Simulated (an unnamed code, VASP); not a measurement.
# Cross-check of EuZnO2 between VASP and the unnamed code, part 2 of 2

Wanted: the spread between two codes on one cell, functional and k mesh. The cell is invented: As first built, before any earlier steps moved the atoms: it takes the BaEuO2 structure with some of its atoms replaced by other elements, volume scaled by an estimate. It may not be a known or stable phase. The cell comes out of the VASP series on this material, whose earlier steps may have relaxed, scaled or displaced it; both programs get it as it stands.

VASP 6.6.1 and the unnamed code.

So far: Set-up; VASP: single point, PBEsol, DFT+U.

## 3. The unnamed code: single point, PBEsol, DFT+U

Level of this step: the unnamed code beside VASP: Kohn-Sham DFT, plane waves, PBEsol, DFT+U (unnamed code).

The unnamed code runs on its default PAW (the set named soft_2) files.

The same cell, functional, mesh and smearing now go to the unnamed code, which takes its cutoff from its data sets.

input.yaml reads:

```yaml
crystal:
  lattice:
    - [1.6793332184, 0.9695631613, 5.2090461267]
    - [-1.6793332184, 0.9695631613, 5.2090461267]
    - [0.0, -1.9391272582, 5.2090461144]
  atoms:
    - { symbol: Eu, position: [0.5, 0.5, 0.5], spin: 7.0 }
    - { symbol: Zn, position: [0.0, 0.0, 0.0] }
    - { symbol: O, position: [0.2625066564, 0.2625066564, 0.2625066562] }
    - { symbol: O, position: [0.7374933436, 0.7374933436, 0.7374933438] }
hamiltonian:
  xc: pbesol
  pseudopotentials: { kind: paw }
  hubbard: { sites: [{ species: Eu, l: f, u_eff: 5.0 }] }
magnetization:
  spin_polarized: true
kpoints:
  mp_grid: { grid: [7, 7, 7] }
scf:
  occupations: { method: gaussian, width: 0.05 }
  n_extra_bands: 10
output:
  forces: true
  stress: true
  eigenvalues: true
```

Run with:

```
$ dft run input.yaml --threads 2 --pin off --max-ram 4608MiB --backend cpu --events-out ev --progress --plain --runs-dir out
```

Numbers of over 12 decimals in the logs are rounded to 6 here.

The log of the run:

```text
basis.fft_grid_basis auto: the FFT boxes are laid along the combinations [[1, 0, -1], [0, 1, -1], [0, 0, 1]] of the cell's own vectors, 3.359, 3.359 and 5.558 Å long. The dense box has 24×24×40 points. Along the cell's own vectors, as sized, it would have 40×40×40, 2.78 times as many. Of the 12 symmetry operations that the crystal satisfies within crystal.symmetry.tolerance (time reversal apart; of a slab, those that [...]
Eu: projections on atomic orbitals take those of the free atom [Kr 4d10] 4f7 5s2 5p6 5d0 6s2, of charge +0.00 (hamiltonian.pseudopotentials.projection_atoms); the dataset's partial waves leave at most 1.0e-3 of an orbital's norm unspanned inside its sphere
Zn: projections on atomic orbitals take those of the free atom [Ar] 3d10 4s2, of charge +0.00 (hamiltonian.pseudopotentials.projection_atoms); the dataset's partial waves leave at most 6.8e-7 of an orbital's norm unspanned inside its sphere
O: projections on atomic orbitals take those of the free atom [He] 2s2 2p4, of charge +0.00 (hamiltonian.pseudopotentials.projection_atoms); the dataset's partial waves leave at most 1.9e-8 of an orbital's norm unspanned inside its sphere
scf.n_extra_bands = 10 over 21 filled bands (N_el = 41.0): the run solves 31 bands
Engine: dft, aarch64-unknown-linux-gnu
Pseudopotentials: kind: paw
Pseudopotential: Eu, paw, valence charge 17, recommended cutoff 420 eV (normal), Eu.paw
Pseudopotential: Zn, paw, valence charge 12, recommended cutoff 420 eV (normal), Zn.paw
Pseudopotential: O, paw, valence charge 6, recommended cutoff 420 eV (normal), O.paw
Functional definition: PBEsol
  exchange = pbesol_x
  correlation = pbesol_c
Crystal: 4 atoms, lattice volume = 50.889 Å³
Basis set: ecut = 420 eV, 1001 PW (Γ), FFT grids on a1−a3, a2−a3, a3, exchange–correlation on 48×48×80 points (8 copies of the dense FFT grid, shifted against one another)
Bands: 33, of which v1, the nominal top of the filled ones, is band 21 counted from 1 (20 counted from 0)
Symmetry: 12 space group operations
Space group: R-3m (ITA 166), of the structure as read, at distance tolerance 3.7e-5 Å
Magnetic group: BNS 166.97 (UNI 1327), of the structure as read, at distance tolerance 3.7e-5 Å
k-points: 44 of 343
Non-local potential: Eu, projectors of the file, l = 0: 3, l = 1: 2, l = 2: 2, l = 3: 3
Non-local potential: Zn, projectors of the file, l = 0: 2, l = 1: 2, l = 2: 3, l = 3: 1
Non-local potential: O, projectors of the file, l = 0: 2, l = 1: 2, l = 2: 1
PAW form: soft (Blöchl's): semilocal exchange-correlation on the pseudo side does not see the compensation charge
PAW frozen core: Eu, regenerated for the run's functional, and the local potential with it (the file was generated under x = pbe(κ = 0.804, μ = 0.219515), c = pbe(β = 0.066725))
PAW frozen core: Zn, regenerated for the run's functional, and the local potential with it (the file was generated under x = pbe(κ = 0.804, μ = 0.219515), c = pbe(β = 0.066725))
PAW frozen core: O, regenerated for the run's functional, and the local potential with it (the file was generated under x = pbe(κ = 0.804, μ = 0.219515), c = pbe(β = 0.066725))
PAW one-centre angular grid: Eu, 590 points (default); XC on 64 Gauss nodes
PAW one-centre angular grid: Zn, 590 points (default); XC on 64 Gauss nodes
PAW one-centre angular grid: O, 110 points (default); XC on 64 Gauss nodes
Initial density: superposition of atomic densities (chi_scale 0.1, normalization cell, long waves kept (reshape's long-wave potential 0.35 eV rms))
Initial wavefunctions: pseudopotential atomic-orbital guess
Functional: x = pbesol(κ = 0.804, μ = 0.123457), c = pbesol(β = 0.046)
SCF iter   1: F=—  HF=-13068.827046 eV  |F-HF|=—  |Δ(HF+E_count)|=         —  Δρ=5.61e-2 (↑5.61e-2 ↓5.48e-2)  dr2=2.96e0  dr2_m=3.64e-1  M=6.898 μB ∫|m|=6.949 μB  β_m=0.30  ethr=3.10e-3  ⟨swp⟩=6.2  Hψ=12879  notcnv=0  defer=30
preconditioner: auto → none  [insulator: Δε(μ)=0.076 eV  Ē_g=15.822 eV  σ=0.050 eV  W_gap=0.65  n_scr=16 (ndim 8)  ℏωp=32.5 eV  f_vac=0.000  D(μ)=0.31/eV (n_scr^D=0)  ε∞_Penn≈5.2]
SCF iter   2: F=—  HF=-13068.416677 eV  |F-HF|=—  |Δ(HF+E_count)|=   4.10e-1  Δρ=3.14e-2 (↑3.14e-2 ↓2.78e-2)  dr2=5.38e-1  dr2_m=1.85e-1  M=6.983 μB ∫|m|=7.059 μB  β_m=0.39  ethr=3.10e-3  ⟨swp⟩=2.4  Hψ=5734  notcnv=0
SCF iter   3: F=—  HF=-13068.949375 eV  |F-HF|=—  |Δ(HF+E_count)|=   5.33e-1  Δρ=1.43e-2 (↑1.43e-2 ↓1.19e-2)  dr2=1.14e-1  dr2_m=4.60e-2  M=6.983 μB ∫|m|=7.083 μB  β_m=0.47  ethr=1.31e-3  ⟨swp⟩=3.1  Hψ=6306  notcnv=0
SCF iter   4: F=—  HF=-13069.255910 eV  |F-HF|=—  |Δ(HF+E_count)|=   3.07e-1  Δρ=1.33e-2 (↑1.33e-2 ↓4.68e-3)  dr2=9.43e-2  dr2_m=1.91e-2  M=6.994 μB ∫|m|=7.142 μB  β_m=0.44  ethr=2.77e-4  ⟨swp⟩=2.6  Hψ=5899  notcnv=0
SCF iter   5: F=—  HF=-13069.352151 eV  |F-HF|=—  |Δ(HF+E_count)|=   9.62e-2  Δρ=7.04e-3 (↑7.04e-3 ↓2.27e-3)  dr2=1.49e-2  dr2_m=7.28e-3  M=6.997 μB ∫|m|=7.151 μB  β_m=0.72  ethr=2.30e-4  ⟨swp⟩=2.7  Hψ=6041  notcnv=0
SCF iter   6: F=—  HF=-13069.418651 eV  |F-HF|=—  |Δ(HF+E_count)|=   6.65e-2  Δρ=4.58e-3 (↑4.58e-3 ↓4.27e-3)  dr2=3.35e-2  dr2_m=7.08e-5  M=7.000 μB ∫|m|=7.160 μB  β_m=0.59  ethr=3.62e-5  ⟨swp⟩=2.8  Hψ=6986  notcnv=0  defer=1
SCF iter   7: F=—  HF=-13069.411107 eV  |F-HF|=—  |Δ(HF+E_count)|=   7.54e-3  Δρ=8.78e-4 (↑8.78e-4 ↓3.87e-4)  dr2=1.79e-4  dr2_m=1.36e-4  M=7.000 μB ∫|m|=7.159 μB  β_m=0.70  ethr=3.62e-5  ⟨swp⟩=2.0  Hψ=5539  notcnv=0
SCF iter   8: F=—  HF=-13069.412069 eV  |F-HF|=—  |Δ(HF+E_count)|=   9.62e-4  Δρ=6.64e-4 (↑6.64e-4 ↓1.54e-4)  dr2=2.25e-4  dr2_m=4.70e-5  M=7.000 μB ∫|m|=7.154 μB  β_m=0.58  ethr=4.37e-7  ⟨swp⟩=2.0  Hψ=5302  notcnv=0
Bands: 31, of which v1, the nominal top of the filled ones, is band 21 counted from 1 (20 counted from 0)
Initial density: handed on by an earlier stage of this run
iter 1 solved again at ethr=8.00e-7 eV; its pass at ethr=2.44e-6 eV (dr2=3.28e-4 eV) is discarded
SCF iter   1: F=—  HF=-13069.412194 eV  |F-HF|=—  |Δ(HF+E_count)|=         —  Δρ=1.07e-3 (↑1.07e-3 ↓1.58e-4)  dr2=4.97e-4  dr2_m=1.29e-4  M=7.000 μB ∫|m|=7.153 μB  ethr=8.00e-7  ⟨swp⟩=1.8  Hψ=19091  notcnv=0
iteration 1: the SCF starts in the orbital order of the open f shells that the search before it chose, by its bands or by converging an SCF in each of two, with that order's moments; no other order was found more than 0.2 meV higher (one found slightly lower counts as degenerate)
preconditioner: auto → none  [insulator: Δε(μ)=0.279 eV  Ē_g=14.425 eV  σ=0.050 eV  W_gap=0.99  n_scr=16 (ndim 8)  ℏωp=32.5 eV  f_vac=0.000  D(μ)=0.01/eV (n_scr^D=0)  ε∞_Penn≈6.1]
SCF iter   2: F=—  HF=-13069.412903 eV  |F-HF|=—  |Δ(HF+E_count)|=   7.09e-4  Δρ=1.90e-3 (↑1.90e-3 ↓4.51e-4)  dr2=2.21e-3  dr2_m=3.07e-4  M=7.000 μB ∫|m|=7.155 μB  β_m=0.30  ethr=8.00e-7  ⟨swp⟩=3.0  Hψ=5705  notcnv=0
SCF iter   3: F=—  HF=-13069.412156 eV  |F-HF|=—  |Δ(HF+E_count)|=   7.47e-4  Δρ=3.67e-4 (↑3.67e-4 ↓1.38e-4)  dr2=1.72e-4  dr2_m=1.12e-5  M=7.000 μB ∫|m|=7.152 μB  β_m=0.28  ethr=8.00e-7  ⟨swp⟩=2.4  Hψ=5357  notcnv=0
SCF iter   4: F=—  HF=-13069.412115 eV  |F-HF|=—  |Δ(HF+E_count)|=   4.16e-5  Δρ=4.96e-5 (↑3.67e-5 ↓4.96e-5)  dr2=4.54e-6  dr2_m=1.99e-7  M=7.000 μB ∫|m|=7.153 μB  β_m=0.32  ethr=4.19e-7  ⟨swp⟩=2.3  Hψ=3924  notcnv=0
SCF iter   5: F=—  HF=-13069.412113 eV  |F-HF|=—  |Δ(HF+E_count)|=   1.58e-6  Δρ=3.50e-5 (↑3.50e-5 ↓1.87e-5)  dr2=2.73e-7  dr2_m=2.50e-7  M=7.000 μB ∫|m|=7.153 μB  β_m=0.39  ethr=1.11e-8  ⟨swp⟩=2.5  Hψ=4150  notcnv=0
SCF iter   6: F=—  HF=-13069.412113 eV  |F-HF|=—  |Δ(HF+E_count)|=   1.74e-7  Δρ=2.17e-5 (↑2.17e-5 ↓1.18e-5)  dr2=7.54e-8  dr2_m=9.83e-8  M=7.000 μB ∫|m|=7.153 μB  β_m=0.53  ethr=2.44e-10  ⟨swp⟩=6.6  Hψ=11400  notcnv=0
SCF iter   7: F=-13069.412113 eV  HF=-13069.412113 eV  |F-HF|=3.24e-8  |Δ(HF+E_count)|=   1.00e-7  Δρ=5.15e-6 (↑5.15e-6 ↓3.86e-6)  dr2=1.92e-8  dr2_m=2.53e-9  M=7.000 μB ∫|m|=7.153 μB  ethr=1.84e-10  ⟨swp⟩=5.2  Hψ=10607  notcnv=0
SCF 1 converged in 7 iterations: F = -13069.412113 eV  dr2 = 1.92e-8
  greatest PAW one-centre occupation: 1.001 electrons in one spin orbital (limit 2), on the Eu atom at site 0 (counted from 0), in its partial waves of l = 0
SCF converged after 15 iterations (8 of them in the search for the orbital order of the open f shells)
Magnetization: 7.0000 μB (24.0000 up, 17.0000 down)
Absolute magnetization: 7.1539 μB (∫|ρ↑−ρ↓|, with the PAW one-centre terms)
Spin contamination: 0.0115 ħ² per cell (⟨S²⟩ above its minimum at these occupations)
Per-site moments (μB) at R_I (Å): [(6.668187, 1.010695), (0.0040274, 0.921017), (-0.033583, 0.921017), (-0.033583, 0.921017)]
Free energy (F): -13069.412113 eV
Harris-Foulkes:  -13069.412113 eV  (|F-HF|=3.24e-8)
Internal energy: -13069.411911 eV  (E = F + TS)
E sigma→0 (E₀):  -13069.412012 eV
Entropy (-TS):   -0.000203 eV (-0.051 meV/atom)
Fermi energy:    13.097018 eV
--- Per-component energies (eV) ---
  E_band       = 164.707469
  E_kinetic    = 836.251182
  E_local      = -3553.306814  (includes V_loc(G=0)·N_el)
  E_nonlocal   = 1196.315271
  E_hartree    = 1424.384232
  E_xc         = -458.613823
  E_vxc        = -443.821507  (∫ρ·V_xc dr)
  E_hubbard    = 0.274153  (on-site DFT+U / exact-exchange correction)
  E_vhub       = -16.841745  (the Hubbard potential's part of the band-sum identity)
  E_paw        = -8389.573637  (= ΣΔE_a)
  E_vpaw       = -702.670162  (= ΣTr[D̂ρ^β])
  E_aug_tail   = 0.004484  (compensation charges beyond the density's cutoff)
  E_ewald      = -4126.601720
  E_core_change = 1.454762  (= ΣΔE_core)
  E_smearing   = -0.000203  (= −TS)
  E_closure    = -0.000000  (closes the sum)
  Σ components = -13069.412113   (vs F -13069.412113, Δ=0.00e0)
--- Forces (eV/Å), atoms counted from 1 ---
  atom   1  Eu    -0.00000000     0.00000000    -0.00000000
  atom   2  Zn    -0.00000000     0.00000000     0.00000000
  atom   3  O      0.00000000    -0.00000000     0.04982181
  atom   4  O     -0.00000000     0.00000000    -0.04982181
  max |Σ_I F_I| component: 4.63e-18 eV/Å
--- Stress (GPa, compression-positive) ---
        0.209798       0.000000       0.000000
        0.000000       0.209798      -0.000000
        0.000000      -0.000000       1.359092
  P = ⅓ Tr σ = 0.5929 GPa (5.929 kbar)
--- Band table (eV; the first three rows and the last of 88) ---
  k-point 0 ↑: bands = [... 17 lower, 12.0865, 12.4493, 12.4493, 12.6306, 12.8550, 12.9470, 12.9955, 12.9955, ... 6 higher]
  k-point 1 ↑: bands = [... 17 lower, 12.1381, 12.4343, 12.4462, 12.5719, 12.7731, 12.8461, 12.9579, 14.0001, ... 6 higher]
  k-point 2 ↑: bands = [... 17 lower, 12.2543, 12.3578, 12.4385, 12.5166, 12.5830, 12.7032, 12.9580, 15.1106, ... 6 higher]
  k-point 43 ↓: bands = [... 17 lower, 15.2252, 16.4684, 16.8044, 17.6707, 18.8045, 20.8232, 21.0429, 21.4425, ... 6 higher]
Occupation matrices written to <dir>
```

Run time: 13 s. Hardware: 2 threads of Arm Neoverse V2, shared host; peak memory 0.57 GiB.

The run ends at a pressure of 0.59 GPa, with forces up to 0.050 eV/Å.

## 4. Differences

Known differences besides the PAW data sets themselves: U acts on the PAW sphere in VASP and on atomic orbitals in the unnamed code, so only states and trends compare; the cutoff is 420 eV in the unnamed code and 480 eV in VASP; the unnamed code makes its cores anew for this functional, VASP keeps those of its PBE data sets; site moments are counted in spheres of each program's own size. Total energies have different zeros and are not compared.

Compared:

```csv
quantity,unnamed code,VASP,difference
pressure (GPa),0.59,0.15,+0.44
total moment (μB),7.00,6.99,+0.01
moment on Eu1 (μB),6.67,6.71,-0.04
```

At this near-relaxed geometry the largest component of a force difference is 50 meV/Å. The unnamed code's pressure holds a Pulay correction of 0.61 GPa; VASP's holds none.

## 5. Outcome

```json
{"difference in moment on Eu1 (single point, PBEsol, DFT+U)": "-0.040 μB"}
```

**Reading.** The difference in moment on Eu1 is -0.040 μB (single point, PBEsol, DFT+U). How closely two codes agree says nothing of how well the functional describes the real material.

[Lines on the potential files, build, host, timing and source positions are cut from VASP's logs without a mark.]

[Logs are printed without paths, hosts, clocks, repeated set-up lines and the standing remarks that a program may print on its own settings, such as how far it seeks lower states.]

[Hosts, paths, dates, database ids (printed as entryN), source tags and the programs' standing remarks are cut or masked in the printed files.]
